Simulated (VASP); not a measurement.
# In16P16F (a cell with a defect) in VASP: single point with LDA

Aim: the single point of In16P16F (a cell with a defect) with LDA.

Everything below comes from runs of VASP 6.6.1. Logs are shortened: lines on timing, memory, paths and dates and some standing lists are left out, and cuts for length are marked.

### Step 1. The cell of the first run

The cell holds a defect, 33 atoms: a = 10.233 Å, b = 10.233 Å, c = 10.233 Å, α = 109.47°, β = 109.47°, γ = 109.47°.

### Step 2. Single point, LDA, collinear spin

The input, INCAR:

```
PREC = Accurate ; ENCUT = 520
EDIFF = 1E-6 ; ISMEAR = -1
SIGMA = 0.01 ; LREAL = Auto
LASPH = True ; NELM = 200
ALGO = Normal ; ISIF = 2
LWAVE = False ; LCHARG = True
ISPIN = 2 ; MAGMOM = 0 0.01 0.01 0.01 0.01 0.01 0 0 0 0 0 0 0.01 0 0 0.01 0.06 0.13 0.06 0.02 0.06 0.01 0.01 0.06 0.01 0.02 0.01 0.02 0.01 0.01 0.06 0.06 0.01
LORBIT = 11 ; NUPDOWN = 1.0
LELF = True ; LVHAR = True
NBANDS = 174 ; GGA_COMPAT = False
```

The input, KPOINTS:

```
Automatic mesh
0
Gamma
  1 1 1
  0.25 0.25 0.25
```

The input, POSCAR:

```
In16P16F
1.0
   -5.9082634705      5.9082634705     -5.9082634705
    5.9082634705      5.9082634705      5.9082634705
    5.9082634705     -5.9082634705     -5.9082634705
In P F
16 16 1
Direct
    0.0002758981      0.0006744309      0.0035503805
    0.0002359735      0.2551835947      0.7518807513
    0.0002664807      0.5192118650      0.5001844454
    0.0002300958      0.7517287945      0.2604450142
    0.2398836899     -0.0086268845      0.7398742112
    0.2520056276      0.2551679597      0.5001930901
    0.2541207249      0.5008328069      0.2508579384
    0.2495758955      0.7501945771      0.0034700298
    0.5035539594      0.0005897732      0.5002201982
    0.4969944442      0.2469316672      0.2462661948
    0.4969346142      0.4972955729     -0.0031170849
    0.5035858053      0.7501850547      0.7495294460
    0.7484984414      0.0034261635      0.2484694619
    0.7462220371      0.2469353425     -0.0030652706
    0.7510382547      0.5009353979      0.7542242158
    0.7603952427      0.7516225787      0.5002034820
    0.0001809459      0.0062104332      0.7567719227
    0.0002656660      0.2518484600      0.5001806336
    0.0001670492      0.4919608939      0.2416515375
    0.0003001115      0.7503243554      0.0041409225
    0.2568401743      0.0062362837      0.5002294851
    0.2504432657      0.2501429242      0.2498228477
    0.2506166604      0.5004761809      0.0007641922
    0.2587647879      0.7504396046      0.7587242444
    0.4996653623     -0.0000569889      0.2500491312
    0.4963103378      0.2463302323     -0.0036828643
    0.5008413437      0.5004737290      0.7505909512
    0.5040176968      0.7502125465      0.5001761857
    0.7500441713     -0.0000847654     -0.0003721994
    0.7498392863      0.2500969710      0.7503945085
    0.7417606904      0.4919496713      0.5002229370
    0.7436180798      0.7495956814      0.2436388908
    0.0002344175      0.7481044363      0.5002116673
```

Potentials or basis: VASP PAW LDA potentials, release 64 (In_d, P, F).

Command:

```
> cat potpaw_LDA.64/In_d/POTCAR potpaw_LDA.64/P/POTCAR potpaw_LDA.64/F/POTCAR > POTCAR
> mpirun -np 1 vasp_std > vasp.out
```

OUTCAR:

```text
PREC = Accurate
   ENCUT = 520
   EDIFF = 1E-6
   ISMEAR = -1
   LREAL = Auto
   LASPH = True
   NELM = 200
   ISIF = 2
   ISPIN = 2
   LORBIT = 11
   NUPDOWN = 1.0

 ion  position               nearest neighbor table
   1  0.000  0.001  0.004-  17 2.54  22 2.54  29 2.54  20 2.56
   2  0.000  0.255  0.752-  23 2.54  30 2.54  18 2.56  17 2.56
   3  0.000  0.519  0.500-  33 2.34  19 2.57  24 2.57  31 2.57  18 2.74   5 3.95   4 3.95  16 3.95

   4  0.000  0.752  0.260-  33 2.47  32 2.57  21 2.57  19 2.60  20 2.62   3 3.95   5 4.01  16 4.01
[... 18 lines left out ...]
  20  0.000  0.750  0.004-  15 2.55   8 2.55   1 2.56   4 2.62
  21  0.257  0.006  0.500-   9 2.54   6 2.56   5 2.57   4 2.57
  22  0.250  0.250  0.250-   6 2.54   1 2.54  10 2.55   7 2.55
[... 9 lines left out ...]
  32  0.744  0.750  0.244-  11 2.54  13 2.56  16 2.57   4 2.57
  33  0.000  0.748  0.500-   3 2.34   5 2.47   4 2.47  16 2.47

  LATTYP: Found a body centered cubic cell.
 ALAT       =    11.8165269410

  Lattice vectors:

 A1 = (  -5.9082634705,   5.9082634705,  -5.9082634705)
 A2 = (   5.9082634705,   5.9082634705,   5.9082634705)
 A3 = (   5.9082634705,  -5.9082634705,  -5.9082634705)

Analysis of symmetry for initial positions (statically):
=====================================================================
 Subroutine PRICEL returns:
 Original cell was already a primitive cell.

 Routine SETGRP: Setting up the symmetry group for a
 body centered cubic supercell.

 Subroutine GETGRP returns: Found  1 space group operations
 (whereof  1 operations were pure point group operations)
 out of a pool of 48 trial point group operations.

The static configuration has the point symmetry C_1 .

Analysis of symmetry for dynamics (positions and initial velocities):
=====================================================================
 Subroutine PRICEL returns:
 Original cell was already a primitive cell.

 Routine SETGRP: Setting up the symmetry group for a
 body centered cubic supercell.

 Subroutine GETGRP returns: Found  1 space group operations
 (whereof  1 operations were pure point group operations)
 out of a pool of 48 trial point group operations.

The dynamic configuration has the point symmetry C_1 .

Analysis of structural, dynamic, and magnetic symmetry:
=====================================================================
 Subroutine PRICEL returns:
 Original cell was already a primitive cell.

 Routine SETGRP: Setting up the symmetry group for a
 body centered cubic supercell.

 Subroutine GETGRP returns: Found  1 space group operations
 (whereof  1 operations were pure point group operations)
 out of a pool of 48 trial point group operations.

The overall configuration has the point symmetry C_1 .

 Subroutine INISYM returns: Found  1 space group operations
 (whereof  1 operations are pure point group operations),
 and found     1 'primitive' translations

----------------------------------------------------------------------------------------

                                     Primitive cell

  volume of cell :     824.9727

  direct lattice vectors                    reciprocal lattice vectors
    -5.908263470  5.908263470 -5.908263470     0.000000000  0.084627235 -0.084627235
     5.908263470  5.908263470  5.908263470     0.084627235  0.084627235  0.000000000
     5.908263470 -5.908263470 -5.908263470     0.084627235  0.000000000 -0.084627235

  length of vectors
    10.233412515 10.233412515 10.233412515     0.119680983  0.119680983  0.119680983

  position of ions in fractional coordinates (direct lattice)
     0.000275898  0.000674431  0.003550381
     0.000235973  0.255183595  0.751880751
     0.000266481  0.519211865  0.500184445
     0.000230096  0.751728794  0.260445014
     0.239883690  0.991373115  0.739874211
     0.252005628  0.255167960  0.500193090
[... 25 lines left out ...]
     0.743618080  0.749595681  0.243638891
     0.000234418  0.748104436  0.500211667

  ion indices of the primitive-cell ions
   primitive index   ion index
                 1           1
                 2           2
                 3           3
                 4           4
                 5           5
[... 59 lines left out ...]
   number of dos      NEDOS =    301   number of ions     NIONS =     33
   total plane-waves  NPLWV = 512000
   dimension x,y,z NGX =    80 NGY =   80 NGZ =   80
   dimension x,y,z NGXF=   160 NGYF=  160 NGZF=  160
   ions per type =              16  16   1
   NGX,Y,Z   is equivalent  to a cutoff of  13.00, 13.00, 13.00 a.u.
   NGXF,Y,Z  is equivalent  to a cutoff of  25.99, 25.99, 25.99 a.u.
 SYSTEM =  unknown system
   PREC   = accura    normal or accurate (medium, high low for compatibility)
   ISTART =      0    job   : 0-new  1-cont  2-samecut
   ICHARG =      2    charge: 1-file 2-atom 10-const
   ISPIN  =      2    spin polarized calculation?
   LNONCOLLINEAR =      F non collinear calculations
   LSORBIT =      F    spin-orbit coupling
   LASPH  =      T    aspherical Exc in radial PAW
   ENCUT  =  520.0 eV  38.22 Ry    6.18 a.u.  19.03 19.03 19.03*2*pi/ulx,y,z
   NELM   =    200;   NELMIN=  2; NELMDL= -5     # of ELM steps
   EDIFF  = 0.1E-05   stopping-criterion for ELM
   LREAL  =      T    real-space projection
   EDIFFG = 0.1E-04   stopping-criterion for IOM
   NSW    =      0    number of steps for IOM
   IBRION =     -1    ionic relax: 0-MD 1-quasi-New 2-CG
   NFREE  =      0    steps in history (QN), initial steepest desc. (CG)
   ISIF   =      2    stress and relaxation
   ISYM   =      2    0-nonsym 1-usesym 2-fastsym
   POTIM  = 0.5000    time-step for ionic-motion
   TEBEG  =    0.0;   TEEND  =   0.0 temperature during run
   PSTRESS=    0.0 pullay stress
   NELECT =     295.0000    total number of electrons
   NUPDOWN=       1.0000    fix difference up-down
   EMIN   =  10.00;   EMAX   =-10.00  energy-range for DOS
   EFERMI =   0.00;   METHOD = LEGACY
   ISMEAR =    -1;   SIGMA  =   0.01  broadening in eV -4-tet -1-fermi 0-gaus
   EFERMI_NEDOS =   21; number of points for ismear=-14 and -15
   IALGO  =     38    algorithm
   IMIX   =      4    mixing-type and parameters
     AMIX     =   0.40;   BMIX     =  1.00
     AMIX_MAG =   1.60;   BMIX_MAG =  1.00
  volume/ion in A,a.u.               =      25.00       168.70
  Fermi-wavevector in a.u.,A,eV,Ry     =   1.161990  2.195842 18.370863  1.350220
  Thomas-Fermi vector in A             =   2.298556
   LORBIT       =     11    0 simple, 1 ext, 2 COOP (PROOUT), +10 PAW based schemes
   GGA     = CA    functional components
   LHFCALC =     F    Hartree Fock is set to
   AEXX    =    0.0000 exact exchange contribution
   IVDW    =     0    specifies the selected vdW correction
   LEPSILON=     F    determine dielectric tensor
   LRPA    =     F    only Hartree local field effects (RPA)
 spin polarized calculation
  energy-cutoff  :      520.00
  volume of cell :      824.97
 maximum number of plane-waves:     22108
 NGX is ok and might be reduce to    80
   NGX = 39   NGY = 39   NGZ = 39

 number of electron     294.9999987 magnetization       0.9999993

 Free energy of the ion-electron system (eV)
  ---------------------------------------------------
  ext. energy  EPLUGINS =         0.00000000
  ---------------------------------------------------
  free energy    TOTEN  =      -157.05207231 eV

  energy without entropy =     -157.04674622  energy(sigma->0) =     -157.04940927

 E-fermi :   4.3886     XC(G=0):  -9.5652

 val. band max:        4.3549466838   @ k =   0.2500   0.2500   0.2500
 cond. band min:       4.4151342217   @ k =   0.2500   0.2500   0.2500
 fundamental gap:      0.0601875379
 Fermi energy:         4.5738330862

 spin component 1

 k-point     1 :       0.2500    0.2500    0.2500
  band No.  band energies     occupation
      1     -17.7276      1.00000
      2      -9.5096      1.00000
      3      -9.5095      1.00000
      4      -9.5082      1.00000
      5      -9.5059      1.00000
      6      -9.5024      1.00000
[... 151 lines left out ...]
    158       7.2158      0.00000
    159       7.2666      0.00000
 Fermi energy:         4.3885975740

 spin component 2

 k-point     1 :       0.2500    0.2500    0.2500
  band No.  band energies     occupation
      1     -17.7117      1.00000
      2      -9.5064      1.00000
      3      -9.5063      1.00000
      4      -9.5056      1.00000
      5      -9.4997      1.00000
      6      -9.4972      1.00000
[... 151 lines left out ...]
    158       7.2274      0.00000
    159       7.2855      0.00000
 [bands above 159 left out]

------------------------ aborting loop because EDIFF is reached ----------------------------------------

  FORCE on cell =-STRESS in cart. coord.  units (eV):
  Direction    XX          YY          ZZ          XY          YZ          ZX
  --------------------------------------------------------------------------------------
  -------------------------------------------------------------------------------------
  Total      -10.8895177    -10.8916969    -10.9068206     -1.3558215     -1.3431365     -1.3660533
  in kB      -21.1485052    -21.1527373    -21.1821090     -2.6331375     -2.6085021     -2.6530087
  external PRESSURE =     -21.1611172 kB  Pullay stress =       0.0000000 kB

 VOLUME and BASIS-vectors are now :
 -----------------------------------------------------------------------------
  energy-cutoff  :      520.00
  volume of cell :      824.97
      direct lattice vectors                 reciprocal lattice vectors
    -5.908263470  5.908263470 -5.908263470     0.000000000  0.084627235 -0.084627235
     5.908263470  5.908263470  5.908263470     0.084627235  0.084627235  0.000000000
     5.908263470 -5.908263470 -5.908263470     0.084627235  0.000000000 -0.084627235

 POSITION                                       TOTAL-FORCE (eV/Angst)
 -----------------------------------------------------------------------------------
      0.02333     -0.01536     -0.01862         0.011540      0.007312      0.013331
      5.94861     -2.93322     -2.93601        -0.014779     -0.002957     -0.007501
      6.02129      0.11399      0.11084         0.102119      0.101229      0.098035
      5.97883      2.90399      2.90127         0.083152     -0.084567     -0.084257
      8.81137      2.90322      0.06863        -0.084389     -0.084371      0.080975
      2.97396      0.04124     -2.93659        -0.002164     -0.013495     -0.005470
[... 25 lines left out ...]
      1.47480      7.38282     -1.40417        -0.001722     -0.000645     -0.053231
      7.37400      1.46600      1.46323        -0.018454     -0.018654     -0.020267
 -----------------------------------------------------------------------------------
    total drift:                                0.011859      0.015640      0.022110

  FREE ENERGIE OF THE ION-ELECTRON SYSTEM (eV)
  ---------------------------------------------------
  free  energy   TOTEN  =      -157.0520723121 eV

  energy  without entropy=     -157.0467462244  energy(sigma->0) =     -157.04940927

 total charge

# of ion       s       p       d       tot
------------------------------------------
    1        0.837   0.773   9.895  11.504
    2        0.838   0.767   9.893  11.499
    3        0.820   0.698   9.907  11.425
    4        0.822   0.709   9.905  11.436
    5        0.822   0.709   9.905  11.436
    6        0.838   0.767   9.893  11.499
[... 25 lines left out ...]
   32        1.034   1.475   0.000   2.510
   33        1.741   4.312   0.000   6.052
--------------------------------------------------
tot         31.582  40.075 158.361 230.019

 magnetization (x)

# of ion       s       p       d       tot
------------------------------------------
    1       -0.001   0.003   0.001   0.004
    2       -0.001   0.007   0.004   0.010
    3       -0.001   0.010   0.007   0.016
    4       -0.001   0.008   0.004   0.011
    5       -0.001   0.009   0.004   0.011
    6       -0.001   0.007   0.004   0.010
[... 25 lines left out ...]
   32        0.001   0.039   0.000   0.040
   33       -0.000   0.009   0.000   0.009
--------------------------------------------------
tot         -0.003   0.502   0.043   0.542
```

It took 24 min on 1 thread of Intel Xeon 8259CL, shared host; peak memory 0.93 GiB.

Results:

- Free energy: -157.0521 eV
- Pressure: -2.1 GPa
- Largest force: 0.174 eV/Å
- Net moment: 1.00 μB per cell
- Site moments: In +0.00, +0.01, +0.02 (each value once); P +0.04, +0.09, +0.01 (each value once); F +0.01 μB
- Valence electrons inside the program's atomic spheres: In 11.50, 11.43, 11.44, 11.51 (each value once); P 2.51, 2.48, 2.50, 2.52 (each value once); F 6.05

Forces in eV/Å, atoms in the order of the input:
```
In   0.012  0.007  0.013
In  -0.015 -0.003 -0.008
In   0.102  0.101  0.098
In   0.083 -0.085 -0.084
In  -0.084 -0.084  0.081
In  -0.002 -0.013 -0.005
In  -0.015 -0.005  0.007
In  -0.004  0.006 -0.013
In   0.011  0.013  0.014
In   0.004 -0.014 -0.007
In   0.013  0.011  0.011
In   0.006 -0.011 -0.009
In  -0.003 -0.003 -0.014
In  -0.017  0.003 -0.007
In  -0.009 -0.018  0.010
In  -0.082  0.082 -0.083
P   -0.056 -0.003 -0.002
P   -0.014 -0.015 -0.013
P    0.072  0.007  0.003
P   -0.017  0.016  0.016
P   -0.004 -0.055 -0.001
P   -0.003  0.003 -0.004
P    0.003 -0.002 -0.002
P    0.004  0.008  0.071
P   -0.002 -0.004  0.002
P    0.017  0.016 -0.015
P   -0.002  0.004 -0.002
P    0.015 -0.014  0.014
P   -0.002  0.001  0.003
P    0.004 -0.001 -0.003
P    0.006  0.072  0.005
P   -0.002 -0.001 -0.053
F   -0.018 -0.019 -0.020
```

Stress tensor (GPa, compression positive):
```
-2.11 -0.26 -0.27
-0.26 -2.12 -0.26
-0.27 -0.26 -2.12
```

Caveat: the k points lie up to 0.75 Å⁻¹ apart; spin-orbit coupling is left out, which moves the levels of the heavy elements; the total moment is fixed, so each spin has its own Fermi level.
